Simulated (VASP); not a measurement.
# MnRh (Pm-3m) in VASP: further runs

Runs on MnRh. Level: PBEsol. Tasks: single point.

Program: VASP 6.6.1. These are calculated values, not measurements. Logs are shortened: lines on timing, memory, paths and dates and some standing lists are left out, and cuts for length are marked.

### Step 1. The cell of the first run

Symmetry: Pm-3m, No. 221, cubic system. Conventional cell: a = 2.987 Å, b = 2.987 Å, c = 2.987 Å, α = 90.00°, β = 90.00°, γ = 90.00°. Within 3.4 Å of Mn (site symmetry m-3m) lie 8 Rh at 2.59 Å and 6 Mn at 2.99 Å. Within 3.4 Å of Rh (site symmetry m-3m) lie 8 Mn at 2.59 Å and 6 Rh at 2.99 Å.

### Step 2. Single point, PBEsol, collinear spin, ferromagnetic start (13.33 Å³/atom)

The input, INCAR:

```
  PREC = Accurate
  ENCUT = 520
  EDIFF = 1E-6
  ISMEAR = 0
  SIGMA = 0.15
  LREAL = F
  LASPH = T
  NELM = 150
  ALGO = Fast
  ISIF = 2
  LWAVE = F
  LCHARG = T
  ISPIN = 2
  MAGMOM = 3.5 1
  LORBIT = 11
  NUPDOWN = 4.5
  LMAXMIX = 4
  GGA = PS
  LELF = T
  LVHAR = T
  NBANDS = 25
```

The input, KPOINTS:

```
regular mesh
0
Gamma
  16 16 16
```

The input, POSCAR:

```
MnRh
1.0
    2.9874929526      0.0000000000      0.0000000000
    0.0000000000      2.9874929526      0.0000000000
    0.0000000000      0.0000000000      2.9874929526
Mn Rh
1 1
Direct
    0.0000000000      0.0000000000      0.0000000000
    0.5000000000      0.5000000000      0.5000000000
```

Potentials or basis: VASP PAW PBE potentials, release 64 (Mn_pv, Rh_pv).

On the command line:

```console
cat potpaw_PBE.64/Mn_pv/POTCAR potpaw_PBE.64/Rh_pv/POTCAR > POTCAR
mpirun -np 1 vasp_std > vasp.out
```

OUTCAR:

```text
PREC = Accurate
   ENCUT = 520
   EDIFF = 1E-6
   ISMEAR = 0
   LREAL = F
   LASPH = T
   NELM = 150
   ISIF = 2
   ISPIN = 2
   LORBIT = 11
   NUPDOWN = 4.5
   GGA = PS

 ion  position               nearest neighbor table
   1  0.000  0.000  0.000-   2 2.59   2 2.59   2 2.59   2 2.59   2 2.59   2 2.59   2 2.59   2 2.59

   2  0.500  0.500  0.500-   1 2.59   1 2.59   1 2.59   1 2.59   1 2.59   1 2.59   1 2.59   1 2.59

  LATTYP: Found a simple cubic cell.
 ALAT       =     2.9874929526

  Lattice vectors:

 A1 = (   2.9874929526,   0.0000000000,   0.0000000000)
 A2 = (   0.0000000000,   2.9874929526,   0.0000000000)
 A3 = (   0.0000000000,   0.0000000000,   2.9874929526)

Analysis of symmetry for initial positions (statically):
=====================================================================
 Subroutine PRICEL returns:
 Original cell was already a primitive cell.

 Routine SETGRP: Setting up the symmetry group for a
 simple cubic supercell.

 Subroutine GETGRP returns: Found 48 space group operations
 (whereof 48 operations were pure point group operations)
 out of a pool of 48 trial point group operations.

The static configuration has the point symmetry O_h .

Analysis of symmetry for dynamics (positions and initial velocities):
=====================================================================
 Subroutine PRICEL returns:
 Original cell was already a primitive cell.

 Routine SETGRP: Setting up the symmetry group for a
 simple cubic supercell.

 Subroutine GETGRP returns: Found 48 space group operations
 (whereof 48 operations were pure point group operations)
 out of a pool of 48 trial point group operations.

The dynamic configuration has the point symmetry O_h .

Analysis of structural, dynamic, and magnetic symmetry:
=====================================================================
 Subroutine PRICEL returns:
 Original cell was already a primitive cell.

 Routine SETGRP: Setting up the symmetry group for a
 simple cubic supercell.

 Subroutine GETGRP returns: Found 48 space group operations
 (whereof 48 operations were pure point group operations)
 out of a pool of 48 trial point group operations.

The overall configuration has the point symmetry O_h .

 Subroutine INISYM returns: Found 48 space group operations
 (whereof 48 operations are pure point group operations),
 and found     1 'primitive' translations

----------------------------------------------------------------------------------------

                                     Primitive cell

  volume of cell :      26.6637
[... 108 lines left out ...]
     AMIX     =   0.40;   BMIX     =  1.00
     AMIX_MAG =   1.60;   BMIX_MAG =  1.00
  volume/ion in A,a.u.               =      13.33        89.97
  Fermi-wavevector in a.u.,A,eV,Ry     =   1.664002  3.144509 37.673226  2.768904
  Thomas-Fermi vector in A             =   2.750622
   LORBIT       =     11    0 simple, 1 ext, 2 COOP (PROOUT), +10 PAW based schemes
   GGA     = PS    functional components
   LHFCALC =     F    Hartree Fock is set to
   AEXX    =    0.0000 exact exchange contribution
   IVDW    =     0    specifies the selected vdW correction
   LEPSILON=     F    determine dielectric tensor
   LRPA    =     F    only Hartree local field effects (RPA)
 spin polarized calculation
 RMM-DIIS sequential band-by-band and
 Gauss-broadening in eV      SIGMA  =   0.15
  energy-cutoff  :      520.00
  volume of cell :       26.66
 maximum number of plane-waves:       739
 NGX is ok and might be reduce to    24
   NGX = 11   NGY = 11   NGZ = 11

 number of electron      27.9999999 magnetization       4.5000001

 Free energy of the ion-electron system (eV)
  ---------------------------------------------------
  ext. energy  EPLUGINS =         0.00000000
  ---------------------------------------------------
  free energy    TOTEN  =       -17.87835722 eV

  energy without entropy =      -17.85956790  energy(sigma->0) =      -17.86896256

 E-fermi :   9.5179     XC(G=0): -13.5942

 val. band max:       10.4061149549   @ k =   0.3750   0.1875   0.1875
 cond. band min:       9.5297501431   @ k =   0.5000   0.2500   0.2500
 fundamental gap:     -0.8763648118
 Fermi energy:        10.4173354640

 spin component 1

 k-point     1 :       0.0000    0.0000    0.0000
  band No.  band energies     occupation
      1     -39.2595      1.00000
      2     -39.2595      1.00000
      3     -39.2595      1.00000
      4     -36.1991      1.00000
      5     -36.1991      1.00000
      6     -36.1991      1.00000
[... 661 lines left out ...]
     24      28.5208      0.00000
     25      29.7042      0.00000

 [... further k-points ...]

 spin component 2

 k-point     1 :       0.0000    0.0000    0.0000
  band No.  band energies     occupation
      1     -35.7611      1.00000
      2     -35.7611      1.00000
      3     -35.7611      1.00000
      4     -35.3052      1.00000
      5     -35.3052      1.00000
      6     -35.3052      1.00000
[... 661 lines left out ...]
     24      29.1033      0.00000
     25      30.6392      0.00000

 [... further k-points ...]
[... 5 lines left out ...]
  --------------------------------------------------------------------------------------
  -------------------------------------------------------------------------------------
  Total        0.7496310      0.7496310      0.7496310     -0.0000000     -0.0000000      0.0000000
  in kB       45.0440526     45.0440526     45.0440526     -0.0000000     -0.0000000      0.0000000
  external PRESSURE =      45.0440526 kB  Pullay stress =       0.0000000 kB

 VOLUME and BASIS-vectors are now :
 -----------------------------------------------------------------------------
  energy-cutoff  :      520.00
  volume of cell :       26.66
      direct lattice vectors                 reciprocal lattice vectors
     2.987492953  0.000000000  0.000000000     0.334728823  0.000000000  0.000000000
     0.000000000  2.987492953  0.000000000     0.000000000  0.334728823  0.000000000
     0.000000000  0.000000000  2.987492953     0.000000000  0.000000000  0.334728823

 POSITION                                       TOTAL-FORCE (eV/Angst)
 -----------------------------------------------------------------------------------
      0.00000      0.00000      0.00000         0.000000      0.000000      0.000000
      1.49375      1.49375      1.49375         0.000000      0.000000      0.000000
 -----------------------------------------------------------------------------------
    total drift:                                0.000000      0.000000     -0.000000

  FREE ENERGIE OF THE ION-ELECTRON SYSTEM (eV)
  ---------------------------------------------------
  free  energy   TOTEN  =       -17.8783572218 eV

  energy  without entropy=      -17.8595679032  energy(sigma->0) =      -17.86896256

 total charge

# of ion       s       p       d       tot
------------------------------------------
    1        0.366   6.303   4.982  11.650
    2        0.407   6.273   7.210  13.890
--------------------------------------------------
tot          0.773  12.575  12.192  25.540

 magnetization (x)

# of ion       s       p       d       tot
------------------------------------------
    1        0.024   0.036   3.530   3.590
    2       -0.012   0.021   0.719   0.728
--------------------------------------------------
tot          0.012   0.057   4.249   4.317
```

stdout:

```text
POSCAR found type information on POSCAR MnRh
 POSCAR found :  2 types and       2 ions
 scaLAPACK will be used
 -----------------------------------------------------------------------------
|                                                                             |
|                                                                             |
|     You enforced a specific xc type in the INCAR file but a different       |
|     I HOPE YOU KNOW WHAT YOU ARE DOING!                                     |
|                                                                             |
 -----------------------------------------------------------------------------

 LDA part: xc-table for (Slater+PW92), standard interpolation
 POSCAR, INCAR and KPOINTS ok, starting setup
 FFT: planning ... GRIDC
 FFT: planning ... GRID_SOFT
 FFT: planning ... GRID
 WAVECAR not read
 entering main loop
```

It took 3.5 min on 1 thread of Intel Xeon 8259CL, shared host; peak memory 0.28 GiB.

Results:

| Item | Value |
| --- | --- |
| Free energy | -17.8784 eV |
| Pressure | 4.5 GPa |
| Net moment | 4.50 μB per cell |
| Site moments | Mn +3.59; Rh +0.73 μB |
| Valence electrons inside the program's atomic spheres | Mn 11.65; Rh 13.89 |

Caveat: the cell stands under pressure; the PAW data sets were made with another functional, which shifts forces and pressure a little; the total moment is fixed, so each spin has its own Fermi level and the state may be an excited one.

### Step 3. Single point, PBEsol, collinear spin, ferromagnetic start (15.00 Å³/atom)

This run uses another cell than the first one, of 15.00 Å³/atom.

The input, INCAR:

```
PREC = Accurate
ENCUT = 520
EDIFF = 1E-7
ISMEAR = 0
SIGMA = 0.15
LREAL = False
LASPH = True
NELM = 150
ALGO = Normal
ISIF = 2
LWAVE = False
LCHARG = False
ISPIN = 2
MAGMOM = 3.15 0.9
LORBIT = 11
NUPDOWN = 4.05
LMAXMIX = 4
GGA = PS
NBANDS = 25
```

KPOINTS is that of step 2.

The input, POSCAR:

```
MnRh
1.0
    3.1070944006      0.0000000000      0.0000000000
    0.0000000000      3.1070944006      0.0000000000
    0.0000000000      0.0000000000      3.1070944006
Mn Rh
1 1
Direct
    0.0000000000      0.0000000000      0.0000000000
    0.5000000000      0.5000000000      0.5000000000
```

Potentials or basis: VASP PAW PBE potentials, release 64 (Mn_pv, Rh_pv).

On the command line:

```console
cat potpaw_PBE.64/Mn_pv/POTCAR potpaw_PBE.64/Rh_pv/POTCAR > POTCAR
mpirun -np 1 vasp_std > vasp.out
```

Run time: 69 s. Hardware: 1 thread of Intel Xeon 6975P-C (Granite Rapids), shared host; peak memory 0.29 GiB.

Results (log left out):

| Property | Result |
| --- | --- |
| Free energy | -17.7840 eV |
| Pressure | -18.7 GPa |
| Net moment | 4.05 μB per cell |
| Site moments | Mn +3.55; Rh +0.40 μB |
| Valence electrons inside the program's atomic spheres | Mn 11.48; Rh 13.70 |

Caveat: the cell stands under tension; the PAW data sets were made with another functional, which shifts forces and pressure a little; the total moment is fixed, so each spin has its own Fermi level and the state may be an excited one.
